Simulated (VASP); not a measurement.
# YAu2 (I4/mmm) in VASP: further runs, part 2 of 3

VASP 6.6.1. Earlier steps stand in the parts before.

### Step 3. Single point, PBEsol

This run uses another cell than the first one, of 20.86 Å³/atom.

File INCAR:

```
SYSTEM = YAu2
ALGO = Normal
EDIFF = 1E-7
ENCUT = 520
GGA = PS
ISIF = 2
ISMEAR = 0
LASPH = .True.
LCHARG = .True.
LELF = .True.
LREAL = .False.
LVHAR = .True.
LWAVE = .False.
NBANDS = 24
NELM = 100
PREC = Accurate
SIGMA = 0.15
```

File KPOINTS:

```
k-points
0
Gamma
  11 11 11
  0 0 0
```

File POSCAR:

```
YAu2
1.0
   -1.8614080000      1.8614080000      4.5156200000
    1.8614080000     -1.8614080000      4.5156200000
    1.8614080000      1.8614080000     -4.5156200000
Y Au
1 2
Direct
    0.0000000000      0.0000000000      0.0000000000
    0.6651470000      0.6651470000      0.0000000000
    0.3348530000      0.3348530000      0.0000000000
```

Potentials or basis: VASP PAW PBE potentials, release 64 (Y_sv, Au).

Started as:

```
$ cat potpaw_PBE.64/Y_sv/POTCAR potpaw_PBE.64/Au/POTCAR > POTCAR
$ mpirun -np 1 vasp_std > vasp.out
```

OUTCAR:

```text
SYSTEM = YAu2
   EDIFF = 1E-7
   ENCUT = 520
   GGA = PS
   ISIF = 2
   ISMEAR = 0
   LASPH = .True.
   LREAL = .False.
   NELM = 100
   PREC = Accurate

 ion  position               nearest neighbor table
   1  0.000  0.000  0.000-   2 3.02   3 3.02   2 3.03   3 3.03   2 3.03   2 3.03   2 3.03   3 3.03
                             3 3.03   3 3.03
   2  0.665  0.665  0.000-   3 2.98   1 3.02   1 3.03   1 3.03   1 3.03   1 3.03   3 3.05   3 3.05
                             3 3.05   3 3.05
   3  0.335  0.335  0.000-   2 2.98   1 3.02   1 3.03   1 3.03   1 3.03   1 3.03   2 3.05   2 3.05
                             2 3.05   2 3.05

  LATTYP: Found a body centered tetragonal cell.
 ALAT       =     3.7228160000
 C/A-ratio  =     2.4259162956

  Lattice vectors:

 A1 = (  -1.8614080000,   1.8614080000,   4.5156200000)
 A2 = (   1.8614080000,  -1.8614080000,   4.5156200000)
 A3 = (   1.8614080000,   1.8614080000,  -4.5156200000)

Analysis of symmetry for initial positions (statically):
=====================================================================
 Subroutine PRICEL returns:
 Original cell was already a primitive cell.

 Routine SETGRP: Setting up the symmetry group for a
 body centered tetragonal supercell.

 Subroutine GETGRP returns: Found 16 space group operations
 (whereof 16 operations were pure point group operations)
 out of a pool of 16 trial point group operations.

The static configuration has the point symmetry D_4h.

Analysis of symmetry for dynamics (positions and initial velocities):
=====================================================================
 Subroutine PRICEL returns:
 Original cell was already a primitive cell.

 Routine SETGRP: Setting up the symmetry group for a
 body centered tetragonal supercell.

 Subroutine GETGRP returns: Found 16 space group operations
 (whereof 16 operations were pure point group operations)
 out of a pool of 16 trial point group operations.
[... 113 lines left out ...]
   PSTRESS=    0.0 pullay stress
   NELECT =      33.0000    total number of electrons
   NUPDOWN=      -1.0000    fix difference up-down
   EMIN   =  10.00;   EMAX   =-10.00  energy-range for DOS
   EFERMI =   0.00;   METHOD = LEGACY
   ISMEAR =     0;   SIGMA  =   0.15  broadening in eV -4-tet -1-fermi 0-gaus
   EFERMI_NEDOS =   21; number of points for ismear=-14 and -15
   IALGO  =     38    algorithm
   IMIX   =      4    mixing-type and parameters
     AMIX     =   0.40;   BMIX     =  1.00
     AMIX_MAG =   1.60;   BMIX_MAG =  1.00
  volume/ion in A,a.u.               =      20.86       140.78
  Fermi-wavevector in a.u.,A,eV,Ry     =   1.322592  2.499337 23.799994  1.749250
  Thomas-Fermi vector in A             =   2.452262
   LORBIT       =      0    0 simple, 1 ext, 2 COOP (PROOUT), +10 PAW based schemes
   GGA     = PS    functional components
   LHFCALC =     F    Hartree Fock is set to
   AEXX    =    0.0000 exact exchange contribution
   IVDW    =     0    specifies the selected vdW correction
   LEPSILON=     F    determine dielectric tensor
   LRPA    =     F    only Hartree local field effects (RPA)
 non-spin polarized calculation
 Gauss-broadening in eV      SIGMA  =   0.15
  energy-cutoff  :      520.00
  volume of cell :       62.58
 maximum number of plane-waves:      1700
   NGX = 19   NGY = 19   NGZ = 19

 number of electron      32.9999999 magnetization

 Free energy of the ion-electron system (eV)
  ---------------------------------------------------
  ext. energy  EPLUGINS =         0.00000000
  ---------------------------------------------------
  free energy    TOTEN  =       -17.27573115 eV

  energy without entropy =      -17.26150872  energy(sigma->0) =      -17.26861994

 E-fermi :   6.8070     XC(G=0): -11.6374

 val. band max:        6.7942194798   @ k =   0.3636   0.0909   0.0909
 cond. band min:       6.8526750671   @ k =  -0.4545  -0.4545   0.0909
 fundamental gap:      0.0584555872
 Fermi energy:         6.8070141792

 k-point     1 :       0.0000    0.0000    0.0000
  band No.  band energies     occupation
      1     -35.7317      2.00000
      2     -15.7933      2.00000
      3     -15.6912      2.00000
      4     -15.6912      2.00000
      5      -1.3331      2.00000
      6       1.3382      2.00000
[... 637 lines left out ...]
     23      14.1956      0.00000
     24      14.8621      0.00000

 [... further k-points ...]
[... 5 lines left out ...]
  --------------------------------------------------------------------------------------
  -------------------------------------------------------------------------------------
  Total       -1.3352268     -1.3352268     -1.5880823      0.0000000     -0.0000000      0.0000000
  in kB      -34.1826007    -34.1826007    -40.6558514      0.0000000     -0.0000000      0.0000000
  external PRESSURE =     -36.3403509 kB  Pullay stress =       0.0000000 kB

 VOLUME and BASIS-vectors are now :
 -----------------------------------------------------------------------------
  energy-cutoff  :      520.00
  volume of cell :       62.58
      direct lattice vectors                 reciprocal lattice vectors
    -1.861408000  1.861408000  4.515620000     0.000000000  0.268613866  0.110726766
     1.861408000 -1.861408000  4.515620000     0.268613866  0.000000000  0.110726766
     1.861408000  1.861408000 -4.515620000     0.268613866  0.268613866  0.000000000

 POSITION                                       TOTAL-FORCE (eV/Angst)
 -----------------------------------------------------------------------------------
      0.00000      0.00000      0.00000         0.000000      0.000000     -0.000000
      0.00000      0.00000      6.00710         0.000000      0.000000      0.029331
      0.00000      0.00000      3.02414        -0.000000     -0.000000     -0.029331
 -----------------------------------------------------------------------------------
    total drift:                                0.000000      0.000000     -0.000000

  FREE ENERGIE OF THE ION-ELECTRON SYSTEM (eV)
  ---------------------------------------------------
  free  energy   TOTEN  =       -17.2757311527 eV

  energy  without entropy=      -17.2615087232  energy(sigma->0) =      -17.26861994
```

OSZICAR:

```text
N       E                     dE             d eps       ncg     rms          rms(c)
DAV:   1     0.175194286468E+03    0.17519E+03   -0.16562E+04  6048   0.132E+03
DAV:   2    -0.127439632040E+02   -0.18794E+03   -0.17564E+03  7136   0.297E+02
DAV:   3    -0.185200877872E+02   -0.57761E+01   -0.57148E+01  8504   0.438E+01
DAV:   4    -0.186268654238E+02   -0.10678E+00   -0.10656E+00  7208   0.540E+00
DAV:   5    -0.186296304083E+02   -0.27650E-02   -0.27647E-02  8144   0.731E-01    0.388E+01
DAV:   6    -0.174550599164E+02    0.11746E+01   -0.36753E+00  6648   0.136E+01    0.194E+01
DAV:   7    -0.172899430458E+02    0.16512E+00   -0.37781E-01  6712   0.378E+00    0.862E+00
DAV:   8    -0.172816667168E+02    0.82763E-02   -0.13606E-01  7624   0.240E+00    0.125E+00
DAV:   9    -0.172761461939E+02    0.55205E-02   -0.32112E-02  6184   0.111E+00    0.123E+00
DAV:  10    -0.172757200031E+02    0.42619E-03   -0.15067E-03  6408   0.245E-01    0.118E-01
DAV:  11    -0.172757366684E+02   -0.16665E-04   -0.14476E-04  7536   0.749E-02    0.134E-01
DAV:  12    -0.172757311537E+02    0.55147E-05   -0.20601E-05  6568   0.275E-02    0.135E-02
DAV:  13    -0.172757311220E+02    0.31755E-07   -0.14322E-06  8536   0.633E-03    0.354E-03
DAV:  14    -0.172757311527E+02   -0.30748E-07   -0.61858E-08  4864   0.126E-03
   1 F= -.17275731E+02 E0= -.17268620E+02  d E =-.142224E-01
```

stdout:

```text
POSCAR found type information on POSCAR Y Au
 POSCAR found :  2 types and       3 ions
 scaLAPACK will be used
 -----------------------------------------------------------------------------
|                                                                             |
|                                                                             |
|     You enforced a specific xc type in the INCAR file but a different       |
|     I HOPE YOU KNOW WHAT YOU ARE DOING!                                     |
|                                                                             |
 -----------------------------------------------------------------------------

 LDA part: xc-table for (Slater+PW92), standard interpolation
 POSCAR, INCAR and KPOINTS ok, starting setup
 FFT: planning ... GRIDC
 FFT: planning ... GRID_SOFT
 FFT: planning ... GRID
 WAVECAR not read
 entering main loop
```

Run time: 3.1 min. Hardware: 1 thread of Intel Xeon 6975P-C (Granite Rapids), shared host; peak memory 0.39 GiB.

What came out:

| Property | Result |
| --- | --- |
| Free energy | -17.2757 eV |
| Pressure | -3.6 GPa |
| Largest force | 0.029 eV/Å |
| Band gap on the k mesh | zero (an odd number of electrons rules out a gap without spin polarisation) |

Forces on the atoms (eV/Å):
```
Y    0.000  0.000  0.000
Au   0.000  0.000  0.029
Au   0.000  0.000 -0.029
```

Caveat: the cell stands under tension; the PAW data sets were made with another functional, which shifts forces and pressure a little; spin-orbit coupling is left out, which moves the levels of the heavy elements.

(Continued in part 3 of 3.)

The gap in the log of VASP goes by the Fermi energy; the results here count the filled bands.